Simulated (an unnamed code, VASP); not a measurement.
## Li2O in two plane-wave programs

Wanted: the spread between two codes on one cell, functional and k mesh. The cell is taken from a series of VASP runs on this material, whose earlier steps may have relaxed, scaled or displaced it; both programs get it as it stands.

Main program and level: unnamed code; plane waves, with VASP 6.6.1 beside it; relaxation of cell and atoms at LDA and band structure at r2SCAN-EpsX with an exact-exchange share of 0.342.

## Step 1: Starting point

Symmetry: Fm-3m, No. 225, cubic system. The conventional cell has a = 4.485 Å, b = 4.485 Å, c = 4.485 Å, α = 90.00°, β = 90.00°, γ = 90.00°. Nearest to O lie 8 Li at 1.94 Å. Nearest to Li lie 4 O at 1.94 Å. Farther neighbours and most contacts between anions are not listed.

## Step 2: VASP: relaxation of cell and atoms, LDA

The relaxed volume is the usual yardstick between codes: its relative difference is about their pressure difference at one cell divided by the bulk modulus.

Lines of VASP's logs that name or quote its potential files are left out.

Contents of INCAR:

```
SYSTEM = Li2O
PREC = Accurate
ENCUT = 650
EDIFF = 1E-06
NELM = 100
ISMEAR = 0
SIGMA = 0.03
LREAL = .FALSE.
ALGO = Normal
GGA = CA
NBANDS = 12
LORBIT = 11
LWAVE = .FALSE.
LCHARG = .FALSE.
KPAR = 4
IBRION = 2
NSW = 50
ISIF = 3
EDIFFG = -0.006
```

Contents of POSCAR:

```
Li2O
1.0
    0.0000000000      2.2423931621      2.2423931621
    2.2423931621      0.0000000000      2.2423931621
    2.2423931621      2.2423931621      0.0000000000
O Li
1 2
Direct
    0.0000000000      0.0000000000      0.0000000000
    0.7500000000      0.7500000000      0.7500000000
    0.2500000000      0.2500000000      0.2500000000
```

Contents of KPOINTS:

```
Automatic mesh
0
Gamma
8 8 8
0 0 0
```

PAW data sets: O and Li_sv (LDA family, release 64).

Launch:

```bash
mpirun -np 4 vasp_std
```

Numbers of over 12 decimals in the logs are rounded to 6 here.

What it wrote:

```text
[banner, memory and clock lines left out]
running    4 mpi-ranks, on    1 nodes
 distrk:  each k-point on    1 cores,    4 groups
 distr:  one band on    1 cores,    1 groups

 POSCAR found type information on POSCAR O Li
 POSCAR found :  2 types and       3 ions
 LDA part: xc-table for (Slater(with rela. corr.)+CA(PZ))
 , standard interpolation
 POSCAR, INCAR and KPOINTS ok, starting setup
 FFT: planning ... GRIDC
 FFT: planning ... GRID_SOFT
 FFT: planning ... GRID
 WAVECAR not read
 entering main loop
       N       E                     dE             d eps       ncg     rms          rms(c)
DAV:   1     0.521191140488E+02    0.52119E+02   -0.67958E+03   696   0.127E+03
DAV:   2    -0.113435995846E+02   -0.63463E+02   -0.60186E+02   820   0.257E+02
DAV:   3    -0.174095067449E+02   -0.60659E+01   -0.60059E+01  1252   0.598E+01
DAV:   4    -0.175068251185E+02   -0.97318E-01   -0.97300E-01   852   0.870E+00
DAV:   5    -0.175074889873E+02   -0.66387E-03   -0.66386E-03   916   0.561E-01    0.729E+00
DAV:   6    -0.158312028249E+02    0.16763E+01   -0.81165E+00   716   0.162E+01    0.275E+00
DAV:   7    -0.157791444167E+02    0.52058E-01   -0.19122E-01   808   0.331E+00    0.144E+00
DAV:   8    -0.157555944914E+02    0.23550E-01   -0.65538E-02   880   0.241E+00    0.362E-01
DAV:   9    -0.157542407357E+02    0.13538E-02   -0.55677E-03   812   0.672E-01    0.101E-01
DAV:  10    -0.157543385429E+02   -0.97807E-04   -0.27791E-04   832   0.153E-01    0.371E-02
DAV:  11    -0.157543211937E+02    0.17349E-04   -0.26590E-05   796   0.610E-02    0.821E-03
DAV:  12    -0.157543209156E+02    0.27818E-06   -0.29750E-06   808   0.194E-02
   1 F= -.15754321E+02 E0= -.15754321E+02  d E =-.157543E+02
 curvature:   0.00 expect dE= 0.000E+00 dE for cont linesearch  0.000E+00
 trial: gam= 0.00000 g(F)=  0.599E-49 g(S)=  0.788E-06 ort = 0.000E+00 (trialstep = 0.100E+01)
 search vector abs. value=  0.788E-06
 reached required accuracy - stopping structural energy minimisation
```

OUTCAR, selected parts (step 2):

```text
ion  position               nearest neighbor table
   1  0.000  0.000  0.000-   2 1.94   2 1.94   2 1.94   2 1.94   3 1.94   3 1.94   3 1.94   3 1.94

  LATTYP: Found a face centered cubic cell.
 ALAT       =     4.4847863242

 Subroutine GETGRP returns: Found 48 space group operations
 (whereof 48 operations were pure point group operations)

The static configuration has the point symmetry O_h .

 Found     29 irreducible k-points:

   k-points           NKPTS =     29   k-points in BZ     NKDIM =     29   number of bands    NBANDS=     12

   dimension x,y,z NGX =    28 NGY =   28 NGZ =   28
   dimension x,y,z NGXF=    56 NGYF=   56 NGZF=   56

   ENCUT  =  650.0 eV  47.77 Ry    6.91 a.u.   6.59  6.59  6.59*2*pi/ulx,y,z

   NELECT =      12.0000    total number of electrons

 k-points in reciprocal lattice and weights: Automatic mesh
   0.00000000  0.00000000  0.00000000       0.002
   0.12500000  0.00000000  0.00000000       0.016
   0.25000000  0.00000000  0.00000000       0.016
   0.37500000  0.00000000  0.00000000       0.016
   0.50000000  0.00000000  0.00000000       0.008
   0.12500000  0.12500000  0.00000000       0.012
   0.25000000  0.12500000  0.00000000       0.047
   0.37500000  0.12500000  0.00000000       0.047
   0.50000000  0.12500000  0.00000000       0.047
[...]
-0.37500000  0.50000000  0.12500000       0.023
  -0.25000000  0.50000000  0.25000000       0.012

 average (electrostatic) potential at core
       1 -71.5807       2 -62.6032       3 -62.6032

 E-fermi :   1.8263

 k-point     1 :       0.0000    0.0000    0.0000
  band No.  band energies     occupation
    ...
      2     -39.6168      2.00000
      3     -13.5951      2.00000
      4       1.6477      2.00000
      5       1.6477      2.00000
      6       1.6477      2.00000
      7       7.5847      0.00000
      8      13.7272      0.00000
      9      13.7272      0.00000
     10      13.7272      0.00000
     11      21.3069      0.00000
    ...

 k-point     2 :       0.1250    0.0000    0.0000
  band No.  band energies     occupation
    ...
      2     -39.6322      2.00000
      3     -13.5662      2.00000
      4       1.0981      2.00000
      5       1.5638      2.00000
      6       1.5638      2.00000
      7       7.9732      0.00000
      8      13.8343      0.00000
      9      13.9692      0.00000
     10      13.9692      0.00000
     11      19.8530      0.00000
    ...

 k-point     3 :       0.2500    0.0000    0.0000
  band No.  band energies     occupation
    ...
      2     -39.6774      2.00000
      3     -13.4912      2.00000
      4      -0.0370      2.00000
      5       1.3745      2.00000
      6       1.3745      2.00000
      7       8.9307      0.00000
      8      13.8101      0.00000
      9      14.2654      0.00000
     10      14.2654      0.00000
     11      18.9580      0.00000
    ...

  Total        0.0040424      0.0040424      0.0040424      0.0000000      0.0000000     -0.0000000
  in kB        0.2872020      0.2872020      0.2872020      0.0000000      0.0000000     -0.0000000
  external PRESSURE =       0.2872020 kB  Pullay stress =       0.0000000 kB

  energy-cutoff  :      650.00
  volume of cell :       22.55
      direct lattice vectors                 reciprocal lattice vectors
     0.000000000  2.242393162  2.242393162    -0.222976063  0.222976063  0.222976063
     2.242393162  0.000000000  2.242393162     0.222976063 -0.222976063  0.222976063
     2.242393162  2.242393162  0.000000000     0.222976063  0.222976063 -0.222976063

 POSITION                                       TOTAL-FORCE (eV/Angst)
 -----------------------------------------------------------------------------------
      0.00000      0.00000      0.00000        -0.000000     -0.000000     -0.000000
      3.36359      3.36359      3.36359        -0.000000      0.000000      0.000000
      1.12120      1.12120      1.12120         0.000000      0.000000     -0.000000
 -----------------------------------------------------------------------------------
    total drift:                                0.000000      0.000000      0.000000

  FREE ENERGIE OF THE ION-ELECTRON SYSTEM (eV)
  ---------------------------------------------------
  free  energy   TOTEN  =       -15.7543209156 eV

  energy  without entropy=      -15.7543209156  energy(sigma->0) =      -15.75432092

 reached required accuracy - stopping structural energy minimisation

 total charge
# of ion       s       p       d       tot
------------------------------------------
    1        1.519   3.517   0.000   5.036
    2        2.042   0.124   0.000   2.166
    3        2.042   0.124   0.000   2.166
--------------------------------------------------
tot          5.604   3.765   0.000   9.369

[... 3 further parts left out ...]
```

The run keeps the 48 symmetry operations of its start, so it cannot find a distortion of lower symmetry.

## Step 3: unnamed code: relaxation of cell and atoms, LDA

The unnamed code runs on its default PAW (the set named soft_2) files.

The same cell, functional (in two slightly different forms), mesh and smearing now go to the unnamed code, which takes its cutoff from its data sets.

Contents of input.yaml:

```yaml
crystal:
  lattice:
    - [0.0, 2.2423931621, 2.2423931621]
    - [2.2423931621, 0.0, 2.2423931621]
    - [2.2423931621, 2.2423931621, 0.0]
  atoms:
    - { symbol: O, position: [0.0, 0.0, 0.0] }
    - { symbol: Li, position: [0.75, 0.75, 0.75] }
    - { symbol: Li, position: [0.25, 0.25, 0.25] }
hamiltonian:
  xc: lda
  pseudopotentials: { kind: paw }
kpoints:
  mp_grid: { grid: [8, 8, 8] }
scf:
  occupations: { method: gaussian, width: 0.03 }
relax:
  f_tol: 0.01
  max_steps: 60
  cell: { stress_tol: 0.05 }
output:
  forces: true
  stress: true
```

Launch:

```bash
dft run input.yaml --threads 4 --pin off --max-ram 9216MiB --backend cpu --events-out ev --progress --plain --runs-dir out
```

What it wrote:

```text
Engine: dft, x86_64-unknown-linux-gnu
Pseudopotentials: kind: paw
Pseudopotential: O, paw, valence charge 6, recommended cutoff 420 eV (normal), O.paw
Pseudopotential: Li, paw, valence charge 3, recommended cutoff 420 eV (normal), Li.paw
Functional definition: SPW92
  exchange = slater_x
  correlation = pw_c
Crystal: 3 atoms, lattice volume = 22.551 Å³
Basis set: ecut = 420 eV, 459 PW (Γ)
Bands: 10, of which v1, the nominal top of the filled ones, is band 6 counted from 1 (5 counted from 0)
Symmetry: 48 space group operations
Space group: Fm-3m (ITA 225), of the structure as read, at distance tolerance 2.8e-5 Å
k-points: 29 of 512
Non-local potential: O, projectors of the file, l = 0: 2, l = 1: 2, l = 2: 1
Non-local potential: Li, projectors of the file, l = 0: 3, l = 1: 2, l = 2: 1
PAW form: soft (Blöchl's): semilocal exchange-correlation on the pseudo side does not see the compensation charge
PAW frozen core: O, regenerated for the run's functional, and the local potential with it (the file was generated under x = pbe(κ = 0.804, μ = 0.219515), c = pbe(β = 0.066725))
PAW one-centre angular grid: O, 110 points (default); XC on 64 Gauss nodes
PAW one-centre angular grid: Li, 110 points (default); XC on 64 Gauss nodes
Initial density: superposition of atomic densities (neutral atoms: chi_scale 0, normalization atom), corrected by the library's trained network
Initial wavefunctions: pseudopotential atomic-orbital guess
Functional: x = slater, c = lda
SCF iter   1: F=—  HF=-961.945552 eV  |F-HF|=—  |Δ(HF+E_count)|=         —  Δρ=1.68e-2  dr2=5.46e-2  ethr=1.77e-3  ⟨swp⟩=4.4  Hψ=1636  notcnv=0
preconditioner: auto → none  [insulator: Δε(μ)=4.725 eV  Ē_g=16.293 eV  σ=0.030 eV  W_gap=1.00  n_scr=8 (ndim 8)  ℏωp=22.1 eV  f_vac=0.000  D(μ)=0.00/eV (n_scr^D=0)  ε∞_Penn≈2.8]
SCF iter   2: F=—  HF=-961.923855 eV  |F-HF|=—  |Δ(HF+E_count)|=   2.17e-2  Δρ=5.49e-3  dr2=6.14e-3  ethr=4.55e-4  ⟨swp⟩=2.0  Hψ=618  notcnv=0
SCF iter   3: F=—  HF=-961.920667 eV  |F-HF|=—  |Δ(HF+E_count)|=   3.19e-3  Δρ=6.66e-4  dr2=5.16e-5  ethr=5.12e-5  ⟨swp⟩=2.2  Hψ=563  notcnv=0
SCF iter   4: F=—  HF=-961.920650 eV  |F-HF|=—  |Δ(HF+E_count)|=   1.73e-5  Δρ=5.33e-5  dr2=5.97e-7  ethr=4.30e-7  ⟨swp⟩=1.8  Hψ=359  notcnv=0
iter 5 did not close the SCF: its close was put off for the readings that it lacked (scf_convergence_deferred on its scf_iter line)
SCF iter   5: F=-961.920650 eV  HF=-961.920650 eV  |F-HF|=5.26e-9  |Δ(HF+E_count)|=   2.24e-8  Δρ=9.38e-6  dr2=1.04e-8  ethr=4.97e-9  ⟨swp⟩=2.2  Hψ=387  notcnv=0
SCF iter   6: F=-961.920650 eV  HF=-961.920650 eV  |F-HF|=4.72e-11  |Δ(HF+E_count)|=  5.79e-11  Δρ=8.09e-7  dr2=9.13e-11  ethr=8.63e-11  ⟨swp⟩=1.8  Hψ=840  notcnv=0
SCF 1 converged in 6 iterations: F = -961.920650 eV  dr2 = 9.13e-11
  greatest PAW one-centre occupation: 1.001 electrons in one spin orbital (limit 2), on the Li atom at site 2 (counted from 0), in its partial waves of l = 0
relax step   1: F+E_penalty+E_count = -961.92064988 eV  Δ(F+E_penalty+E_count) = +0.000e0 eV  max|allowed force component| = 1.850e-17 eV/Å  Δτ_max = 0.0000 Å  P = +0.566 GPa  Ω = 22.551 Å³  (6 SCF iters, dr2 threshold 1.00e-7 eV, accepted)
[...]
relax step   2: F+E_penalty+E_count = -961.92057841 eV  Δ(F+E_penalty+E_count) = +7.147e-5 eV  max|allowed force component| = 2.190e-16 eV/Å  Δτ_max = 0.0000 Å  P = +0.389 GPa  Ω = 22.590 Å³  energy of the carried Pulay correction = -1.871e-4 eV  (7 SCF iters, dr2 threshold 3.00e-7 eV, accepted)
[...]
relax step   3: F+E_penalty+E_count = -961.92027128 eV  Δ(F+E_penalty+E_count) = +3.071e-4 eV  max|allowed force component| = 5.011e-17 eV/Å  Δτ_max = 0.0000 Å  P = +0.003 GPa  Ω = 22.675 Å³  energy of the carried Pulay correction = -5.984e-4 eV  (6 SCF iters, dr2 threshold 3.00e-7 eV, accepted)
[...]
relax step   4: F+E_penalty+E_count = -961.92094535 eV  Δ(F+E_penalty+E_count) = -6.741e-4 eV  max|allowed force component| = 5.705e-17 eV/Å  Δτ_max = 0.0000 Å  P = +0.045 GPa  Ω = 22.675 Å³  stress off target by 4.46e-2 GPa  SCF on the basis re-selected at this cell (its energy is not comparable with the rows above)  (8 SCF iters)
basis re-selected at this cell: Δ(F+E_penalty+E_count) = -6.741e-4 eV, ΔP = +0.042 GPa vs the last step (what re-selecting the basis moved, of the pressure what is left beyond the Pulay correction that the steps carried, after the strain that the cell walked since its last selection, with what the two solves' SCF thresholds leave and, on support functions, any second-order correction that the steps lacked; it is no m [...]
SCF converged after 8 iterations
Free energy (F): -961.920945 eV
Harris-Foulkes:  -961.920945 eV  (|F-HF|=3.41e-13)
Internal energy: -961.920945 eV  (E = F + TS)
E sigma→0 (E₀):  -961.920945 eV
Fermi energy:    5.628151 eV
--- Per-component energies (eV) ---
  E_band       = -166.187625
  E_kinetic    = 223.169007
  E_local      = -546.862825  (includes V_loc(G=0)·N_el)
  E_nonlocal   = -15.468899
  E_hartree    = 178.688417
  E_xc         = -96.300909
  E_vxc        = -124.291938  (∫ρ·V_xc dr)
  E_paw        = -184.550354  (= ΣΔE_a)
  E_vpaw       = -60.112356  (= ΣTr[D̂ρ^β])
  E_aug_tail   = 0.002552  (compensation charges beyond the density's cutoff)
  E_ewald      = -520.694856
  E_core_change = 0.096921  (= ΣΔE_core)
  E_smearing   = -0.000000  (= −TS)
  E_closure    = -0.000000  (closes the sum)
  Σ components = -961.920945   (vs F -961.920945, Δ=0.00e0)
--- Forces (eV/Å), atoms counted from 1 ---
  atom   1  O     -0.00000000     0.00000000    -0.00000000
  atom   2  Li     0.00000000     0.00000000    -0.00000000
  atom   3  Li    -0.00000000    -0.00000000     0.00000000
  max |Σ_I F_I| component: 3.70e-17 eV/Å
--- Stress (GPa, compression-positive) ---
        0.044596       0.000000      -0.000000
       -0.000000       0.044596       0.000000
       -0.000000      -0.000000       0.044596
  P = ⅓ Tr σ = 0.0446 GPa (0.446 kbar)
--- Relaxed structure (3 steps of the walk, 3 accepted, 1 SCFs on fresh bases) ---
  F+E_penalty+E_count = -961.92094535 eV   max|allowed force component| = 5.705e-17 eV/Å   (the final SCF, on the basis selected at the relaxed cell)
  cell:  # Å, volume = 22.6753 Å³
    - [0, 2.246507, 2.246507]
    - [2.246507, 0, 2.246507]
    - [2.246507, 2.246507, 0]
  atoms:
    - { symbol: O, position: [0, 0, 0] }
    - { symbol: Li, position: [0.75, 0.75, 0.75] }
    - { symbol: Li, position: [0.25, 0.25, 0.25] }
```

Run time: 0.71 s. Hardware: 4 threads of Intel Xeon 6975P-C (Granite Rapids), shared host; peak memory 0.33 GiB.

## Step 4: Side by side

Known differences besides the potentials themselves: the two LDA forms differ slightly; both relaxations stop at a tolerance, which leaves soft axes loose, and VASP keeps its plane-wave basis; the cutoff is 420 eV in the unnamed code and 650 eV in VASP; VASP's log shows a relativistic correction to its local exchange, the unnamed code's none; the unnamed code adds a Pulay correction to the stress that steers its cell, VASP none. Total energies have different zeros and are not compared.

Compared:

```csv
quantity,unnamed code,VASP,difference
volume (Å³),22.68,22.55,+0.55 %
"edge a after relaxation, in the typed setting (Å)",3.177,3.171,+0.18 %
```

The walks stopped with 0.04 GPa left in the unnamed code and 0.03 GPa in VASP; each walk ends within a tolerance, so the volume difference is uncertain by about these residues over the bulk modulus, most in soft cells.

## Step 5: unnamed code: band structure, r2SCAN-EpsX with an exact-exchange share of 0.342

The same path points are solved in both programs, so levels can be compared one by one. The cell compared in this pair holds 24.65 Å³, against 22.55 Å³ for the pair before.

The cell is taken from a series of VASP runs on this material, whose earlier steps may have relaxed, scaled or displaced it; both programs get it as it stands.

Contents of input.yaml:

```yaml
crystal:
  lattice:
    - [0.0, 2.31, 2.31]
    - [2.31, 0.0, 2.31]
    - [2.31, 2.31, 0.0]
  atoms:
    - { symbol: O, position: [0.0, 0.0, 0.0] }
    - { symbol: Li, position: [0.75, 0.75, 0.75] }
    - { symbol: Li, position: [0.25, 0.25, 0.25] }
hamiltonian:
  xc: { exchange: r2scan, correlation: r2scan, exx: { coeff: 0.342 } }
  pseudopotentials: { kind: paw }
kpoints:
  mp_grid: { grid: [5, 5, 5] }
  band_path:
    path:
      - [0.0, 0.0, 0.0]
      - [0.5, 0.0, 0.5]
      - [0.5, 0.22222, 0.72222]
      - [0.40278, 0.34722, 0.75]
      - [0.125, 0.125, 0.25]
      - [0.27778, 0.27778, 0.27778]
      - [0.55556, 0.38889, 0.55556]
      - [0.58333, 0.25, 0.66667]
      - [0.5, 0.30556, 0.69444]
      - [0.48611, 0.48611, 0.52778]
      - [0.625, 0.25, 0.625]
      - [0.5, 0.0, 0.5]
    npoints: 1
scf:
  occupations: { method: gaussian, width: 0.03 }
  n_extra_bands: 7
output:
  forces: true
  stress: true
  eigenvalues: true
  write_density: true
  write_potential: true
  elf: true
  volumetric_format: npy
```

What it wrote:

```text
[...]
--- Band table (eV; the first three rows and the last of 10) ---
  k-point 0: bands = [... 2 lower, -17.4825, 0.4784, 0.4784, 0.4784, 9.3596, 16.6835, 16.6835, 16.6835, ... 3 higher]
  k-point 1: bands = [... 2 lower, -17.3998, -0.7289, 0.2971, 0.2971, 10.4290, 16.6467, 17.1087, 17.1087, ... 3 higher]
  k-point 2: bands = [... 2 lower, -17.2541, -2.3151, 0.0288, 0.0288, 12.7098, 15.3233, 16.7819, 16.7819, ... 3 higher]
  k-point 9: bands = [... 2 lower, -17.1789, -1.7337, -1.0458, -0.7228, 11.2802, 15.4142, 18.7865, 19.0355, ... 3 higher]
[key lines of the parts left out:]
Free energy (F): -981.584425 eV
Fermi energy:    4.917852 eV
P = ⅓ Tr σ = -5.1794 GPa (-51.794 kbar)
```

Wall time 7 s (4 threads); peak memory 0.63 GiB; 23 s of CPU time.

[end of part 1 of 2]

[Lines on the potential files, build, host, timing and source positions are cut from VASP's logs without a mark.]

[Logs are printed without paths, hosts, clocks, repeated set-up lines and the standing remarks that a program may print on its own settings, such as how far it seeks lower states.]

[Hosts, paths, dates, database ids (printed as entryN), source tags and the programs' standing remarks are cut or masked in the printed files.]
